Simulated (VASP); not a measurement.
# TiW (Cmmm) in VASP: single point with r2SCAN

Aim: the single point of TiW with r2SCAN.

Everything below comes from runs of VASP 6.6.1. Logs are shortened: lines on timing, memory, paths and dates and some standing lists are left out, and cuts for length are marked.

### Step 1. The cell of the first run

It takes space group Cmmm (No. 65, orthorhombic). The conventional cell has a = 3.179 Å, b = 4.541 Å, c = 4.482 Å, α = 90.00°, β = 90.00°, γ = 90.00°. Within 3.6 Å of Ti (site symmetry mmm) lie 8 W at 2.75 to 3.19 Å and 6 Ti at 2.77 to 3.18 Å. Within 3.6 Å of W (site symmetry mmm) lie 8 Ti at 2.75 to 3.19 Å and 6 W at 2.77 to 3.18 Å.

### Step 2. Single point, r2SCAN

Contents of POSCAR:

```
TiW
1.0
    1.5896932003     -2.2704402949      0.0000000000
    1.5896932003      2.2704402949      0.0000000000
    0.0000000000      0.0000000000      4.4817038673
Ti W
1 1
Direct
    0.0000000000      0.0000000000      0.0000000000
    0.5000000000      0.5000000000      0.5000000000
```

Contents of INCAR.step1:

```
  PREC = Accurate
  ENCUT = 520
  ISMEAR = 0
  SIGMA = 0.1
  LREAL = False
  LASPH = True
  NELM = 100
  NBANDS = 20
  GGA = PE
  ALGO = Normal
  EDIFF = 1E-4
  LWAVE = True
  LCHARG = False
```

Contents of INCAR.step2:

```
  PREC = Accurate
  ENCUT = 520
  EDIFF = 1E-6
  ISMEAR = 0
  SIGMA = 0.1
  LREAL = False
  LASPH = True
  NELM = 100
  ALGO = Normal
  ISIF = 2
  LWAVE = False
  LCHARG = False
  METAGGA = R2SCAN
  LMIXTAU = True
  NBANDS = 20
  ISTART = 1
```

Contents of KPOINTS:

```
regular mesh
0
Gamma
  16 16 10
```

Potentials or basis: VASP PAW PBE potentials, release 64 (Ti_sv, W_sv).

Run with:

```
$ cat potpaw_PBE.64/Ti_sv/POTCAR potpaw_PBE.64/W_sv/POTCAR > POTCAR
$ cp INCAR.step1 INCAR
$ mpirun -np 1 vasp_std > vasp.out
$ cp INCAR.step2 INCAR
$ mpirun -np 1 vasp_std > vasp.out
```

OUTCAR:

```text
PREC = Accurate
   ENCUT = 520
   EDIFF = 1E-6
   ISMEAR = 0
   LREAL = False
   LASPH = True
   NELM = 100
   ISIF = 2
   METAGGA = R2SCAN
   ISTART = 1

 ion  position               nearest neighbor table
   1  0.000  0.000  0.000-   2 2.75   2 2.75   2 2.75   2 2.75   2 3.19   2 3.19   2 3.19   2 3.19

   2  0.500  0.500  0.500-   1 2.75   1 2.75   1 2.75   1 2.75   1 3.19   1 3.19   1 3.19   1 3.19

  LATTYP: Found a base centered orthorhombic cell.
 ALAT       =     3.1793864006
 B/A-ratio  =     1.4282254554
 C/A-ratio  =     1.4096128317

  Lattice vectors:

 A1 = (   1.5896932003,  -2.2704402949,   0.0000000000)
 A2 = (   1.5896932003,   2.2704402949,   0.0000000000)
 A3 = (   0.0000000000,   0.0000000000,   4.4817038673)

Analysis of symmetry for initial positions (statically):
=====================================================================
 Subroutine PRICEL returns:
 Original cell was already a primitive cell.

 Routine SETGRP: Setting up the symmetry group for a
 base centered orthorhombic supercell.

 Subroutine GETGRP returns: Found  8 space group operations
 (whereof  8 operations were pure point group operations)
 out of a pool of  8 trial point group operations.

The static configuration has the point symmetry D_2h.

Analysis of symmetry for dynamics (positions and initial velocities):
=====================================================================
 Subroutine PRICEL returns:
 Original cell was already a primitive cell.

 Routine SETGRP: Setting up the symmetry group for a
 base centered orthorhombic supercell.

 Subroutine GETGRP returns: Found  8 space group operations
 (whereof  8 operations were pure point group operations)
 out of a pool of  8 trial point group operations.

The dynamic configuration has the point symmetry D_2h.

 Subroutine INISYM returns: Found  8 space group operations
 (whereof  8 operations are pure point group operations),
 and found     1 'primitive' translations

----------------------------------------------------------------------------------------

                                     Primitive cell

  volume of cell :      32.3517

  direct lattice vectors                    reciprocal lattice vectors
     1.589693200 -2.270440295  0.000000000     0.314526098 -0.220221602  0.000000000
     1.589693200  2.270440295  0.000000000     0.314526098  0.220221602  0.000000000
     0.000000000  0.000000000  4.481703867     0.000000000  0.000000000  0.223129423

  length of vectors
     2.771646371  2.771646371  4.481703867     0.383958619  0.383958619  0.223129423

  position of ions in fractional coordinates (direct lattice)
     0.000000000  0.000000000  0.000000000
     0.500000000  0.500000000  0.500000000

  ion indices of the primitive-cell ions
   primitive index   ion index
                 1           1
                 2           2

----------------------------------------------------------------------------------------

 KPOINTS: regular mesh

Automatic generation of k-mesh.
 Grid dimensions read from file:
 generate k-points for:   16   16   10

 Generating k-lattice:

  Cartesian coordinates                     Fractional coordinates (reciprocal lattice)
     0.019657881 -0.013763850  0.000000000     0.062500000  0.000000000  0.000000000
     0.019657881  0.013763850  0.000000000     0.000000000  0.062500000  0.000000000
     0.000000000  0.000000000  0.022312942     0.000000000  0.000000000  0.100000000

  Length of vectors
     0.023997414  0.023997414  0.022312942

  Shift w.r.t. Gamma in fractional coordinates (k-lattice)
     0.000000000  0.000000000  0.000000000

 Subroutine IBZKPT returns following result:
 ===========================================

 Found    438 irreducible k-points:

 Following reciprocal coordinates:
            Coordinates               Weight
  0.000000  0.000000  0.000000      1.000000
  0.062500 -0.000000  0.000000      4.000000
  0.125000 -0.000000  0.000000      4.000000
  0.187500 -0.000000  0.000000      4.000000
  0.250000 -0.000000  0.000000      4.000000
  0.312500  0.000000  0.000000      4.000000
[... 16 lines left out ...]
 -0.125000  0.062500  0.000000      4.000000
 -0.062500  0.062500  0.000000      2.000000
 [... further k-points ...]
   k-points           NKPTS =    438   k-points in BZ     NKDIM =    438   number of bands    NBANDS=     20
   number of dos      NEDOS =    301   number of ions     NIONS =      2
   total plane-waves  NPLWV =  20736
   dimension x,y,z NGX =    24 NGY =   24 NGZ =   36
   dimension x,y,z NGXF=    48 NGYF=   48 NGZF=   72
   ions per type =               1   1
   NGX,Y,Z   is equivalent  to a cutoff of  14.40, 14.40, 13.35 a.u.
   NGXF,Y,Z  is equivalent  to a cutoff of  28.79, 28.79, 26.71 a.u.
 SYSTEM =  unknown system
   PREC   = accura    normal or accurate (medium, high low for compatibility)
   ISTART =      1    job   : 0-new  1-cont  2-samecut
   ICHARG =      0    charge: 1-file 2-atom 10-const
   ISPIN  =      1    spin polarized calculation?
   LNONCOLLINEAR =      F non collinear calculations
   LSORBIT =      F    spin-orbit coupling
   LASPH  =      T    aspherical Exc in radial PAW
   ENCUT  =  520.0 eV  38.22 Ry    6.18 a.u.   5.15  5.15  8.33*2*pi/ulx,y,z
   NELM   =    100;   NELMIN=  2; NELMDL=  0     # of ELM steps
   EDIFF  = 0.1E-05   stopping-criterion for ELM
   LREAL  =      F    real-space projection
   EDIFFG = 0.1E-04   stopping-criterion for IOM
   NSW    =      0    number of steps for IOM
   IBRION =     -1    ionic relax: 0-MD 1-quasi-New 2-CG
   NFREE  =      0    steps in history (QN), initial steepest desc. (CG)
   ISIF   =      2    stress and relaxation
   ISYM   =      2    0-nonsym 1-usesym 2-fastsym
   POTIM  = 0.5000    time-step for ionic-motion
   TEBEG  =    0.0;   TEEND  =   0.0 temperature during run
   PSTRESS=    0.0 pullay stress
   NELECT =      26.0000    total number of electrons
   NUPDOWN=      -1.0000    fix difference up-down
   EMIN   =  10.00;   EMAX   =-10.00  energy-range for DOS
   EFERMI =   0.00;   METHOD = LEGACY
   ISMEAR =     0;   SIGMA  =   0.10  broadening in eV -4-tet -1-fermi 0-gaus
   EFERMI_NEDOS =   21; number of points for ismear=-14 and -15
   IALGO  =     38    algorithm
   IMIX   =      4    mixing-type and parameters
     AMIX     =   0.40;   BMIX     =  1.00
     AMIX_MAG =   1.60;   BMIX_MAG =  1.00
  volume/ion in A,a.u.               =      16.18       109.16
  Fermi-wavevector in a.u.,A,eV,Ry     =   1.522067  2.876290 31.520452  2.316688
  Thomas-Fermi vector in A             =   2.630697
   LORBIT       =      0    0 simple, 1 ext, 2 COOP (PROOUT), +10 PAW based schemes
   METAGGA = R2SCAN    functional components
   LHFCALC =     F    Hartree Fock is set to
   AEXX    =    0.0000 exact exchange contribution
   IVDW    =     0    specifies the selected vdW correction
   LEPSILON=     F    determine dielectric tensor
   LRPA    =     F    only Hartree local field effects (RPA)
 non-spin polarized calculation
 Gauss-broadening in eV      SIGMA  =   0.10
  energy-cutoff  :      520.00
  volume of cell :       32.35
 maximum number of plane-waves:       886
 NGX is ok and might be reduce to    24
   NGX = 11   NGY = 11   NGZ = 17

 number of electron      25.9999999 magnetization

 Free energy of the ion-electron system (eV)
  ---------------------------------------------------
  ext. energy  EPLUGINS =         0.00000000
  ---------------------------------------------------
  free energy    TOTEN  =       -64.29913759 eV

  energy without entropy =      -64.28503839  energy(sigma->0) =      -64.29208799

 E-fermi :   9.5254     XC(G=0): -13.8155

 val. band max:        9.5244721463   @ k =   0.5000   0.0625   0.2000
 cond. band min:       9.5264511006   @ k =  -0.1875   0.1875   0.3000
 fundamental gap:      0.0019789542
 Fermi energy:         9.5254384863

 k-point     1 :       0.0000    0.0000    0.0000
  band No.  band energies     occupation
      1     -65.7163      2.00000
      2     -49.1695      2.00000
      3     -29.3793      2.00000
      4     -28.9144      2.00000
      5     -28.7190      2.00000
      6     -24.2687      2.00000
[... 12 lines left out ...]
     19      13.3409      0.00000
     20      15.2668      0.00000

 k-point     2 :       0.0625   -0.0000    0.0000
  band No.  band energies     occupation
      1     -65.7138      2.00000
      2     -49.1662      2.00000
      3     -29.3732      2.00000
      4     -28.9333      2.00000
      5     -28.7380      2.00000
      6     -24.2684      2.00000
[... 12 lines left out ...]
     19      13.4649      0.00000
     20      15.4634      0.00000

 k-point     3 :       0.1250   -0.0000    0.0000
  band No.  band energies     occupation
      1     -65.7066      2.00000
      2     -49.1568      2.00000
      3     -29.3559      2.00000
      4     -29.0026      2.00000
      5     -28.7757      2.00000
      6     -24.2674      2.00000
[... 12 lines left out ...]
     19      13.5905      0.00000
     20      16.0822      0.00000

 k-point     4 :       0.1875   -0.0000    0.0000
  band No.  band energies     occupation
      1     -65.6958      2.00000
      2     -49.1428      2.00000
      3     -29.3299      2.00000
      4     -29.1315      2.00000
      5     -28.8043      2.00000
      6     -24.2844      2.00000
[... 12 lines left out ...]
     19      13.5440      0.00000
     20      17.0319      0.00000

 k-point     5 :       0.2500   -0.0000    0.0000
  band No.  band energies     occupation
      1     -65.6830      2.00000
      2     -49.1261      2.00000
      3     -29.2989      2.00000
      4     -29.2959      2.00000
      5     -28.8220      2.00000
      6     -24.4011      2.00000
[... 12 lines left out ...]
     19      13.3756      0.00000
     20      18.1442      0.00000
[... 353 lines left out ...]
      6     -24.3796      2.00000
[... 12 lines left out ...]
     19      13.6788      0.00000
     20      17.6867      0.00000

 k-point    22 :      -0.1875    0.0625    0.0000
  band No.  band energies     occupation
      1     -65.6952      2.00000
      2     -49.1424      2.00000
      3     -29.3343      2.00000
      4     -29.1017      2.00000
      5     -28.8306      2.00000
      6     -24.2634      2.00000
[... 12 lines left out ...]
     19      14.0069      0.00000
     20      16.5238      0.00000

 k-point    23 :      -0.1250    0.0625    0.0000
  band No.  band energies     occupation
      1     -65.7054      2.00000
      2     -49.1557      2.00000
      3     -29.3575      2.00000
      4     -28.9795      2.00000
      5     -28.8061      2.00000
      6     -24.2614      2.00000
[... 12 lines left out ...]
     19      14.1837      0.00000
     20      15.5773      0.00000

 k-point    24 :      -0.0625    0.0625    0.0000
  band No.  band energies     occupation
      1     -65.7120      2.00000
      2     -49.1641      2.00000
      3     -29.3711      2.00000
      4     -28.9313      2.00000
      5     -28.7620      2.00000
      6     -24.2651      2.00000
[... 12 lines left out ...]
     19      13.9208      0.00000
     20      15.2382      0.00000

 [... further k-points ...]

------------------------ aborting loop because EDIFF is reached ----------------------------------------

  FORCE on cell =-STRESS in cart. coord.  units (eV):
  Direction    XX          YY          ZZ          XY          YZ          ZX
  --------------------------------------------------------------------------------------
  -------------------------------------------------------------------------------------
  Total       -0.1933195     -0.4339809     -0.2681720      0.0000000      0.0000000      0.0000000
  in kB       -9.5739165    -21.4923847    -13.2809005      0.0000000      0.0000000      0.0000000
  external PRESSURE =     -14.7824006 kB  Pullay stress =       0.0000000 kB

 VOLUME and BASIS-vectors are now :
 -----------------------------------------------------------------------------
  energy-cutoff  :      520.00
  volume of cell :       32.35
      direct lattice vectors                 reciprocal lattice vectors
     1.589693200 -2.270440295  0.000000000     0.314526098 -0.220221602  0.000000000
     1.589693200  2.270440295  0.000000000     0.314526098  0.220221602  0.000000000
     0.000000000  0.000000000  4.481703867     0.000000000  0.000000000  0.223129423

 POSITION                                       TOTAL-FORCE (eV/Angst)
 -----------------------------------------------------------------------------------
      0.00000      0.00000      0.00000        -0.000000      0.000000      0.000000
      1.58969      0.00000      2.24085         0.000000      0.000000      0.000000
 -----------------------------------------------------------------------------------
    total drift:                                0.000000      0.000000     -0.000000

  FREE ENERGIE OF THE ION-ELECTRON SYSTEM (eV)
  ---------------------------------------------------
  free  energy   TOTEN  =       -64.2991375905 eV

  energy  without entropy=      -64.2850383866  energy(sigma->0) =      -64.29208799
```

Run time: 38 min. Hardware: 1 thread of Oxide Virtual Turin-like, shared host; peak memory 0.36 GiB.

Results:

- Free energy: -64.2991 eV
- Pressure: -1.5 GPa
- Band gap on the k mesh: zero (bands 13 and 14 overlap by 2.17 eV)

Levels at points of the mesh, in eV from the Fermi level:
| k point | band 10 | band 11 | band 12 | band 13 | band 14 | band 15 | band 16 | band 17 |
| --- | --- | --- | --- | --- | --- | --- | --- | --- |
| (0.00, 0.00, 0.00) | -4.21 | -1.99 | 0.39 | 0.52 | 0.87 | 1.34 | 3.03 | 3.24 |
| (0.50, 0.00, 0.00) | -2.43 | -1.94 | -1.53 | -0.68 | -0.04 | 2.81 | 2.86 | 3.61 |
| (0.50, 0.50, 0.00) | -3.86 | -3.40 | -1.60 | 1.11 | 3.23 | 3.84 | 4.52 | 4.99 |
| (0.00, 0.00, 0.50) | -4.38 | -1.66 | -0.95 | 0.34 | 0.53 | 2.48 | 2.51 | 2.65 |
| (0.50, 0.00, 0.50) | -4.15 | -2.03 | -0.94 | 1.19 | 1.32 | 3.12 | 3.26 | 3.71 |
| (0.50, 0.50, 0.50) | -2.92 | -1.87 | -1.27 | 0.28 | 1.18 | 1.32 | 2.05 | 4.58 |

Caveat: the PAW data sets were made with another functional, which shifts forces and pressure a little; spin-orbit coupling is left out, which moves the levels of the heavy elements.
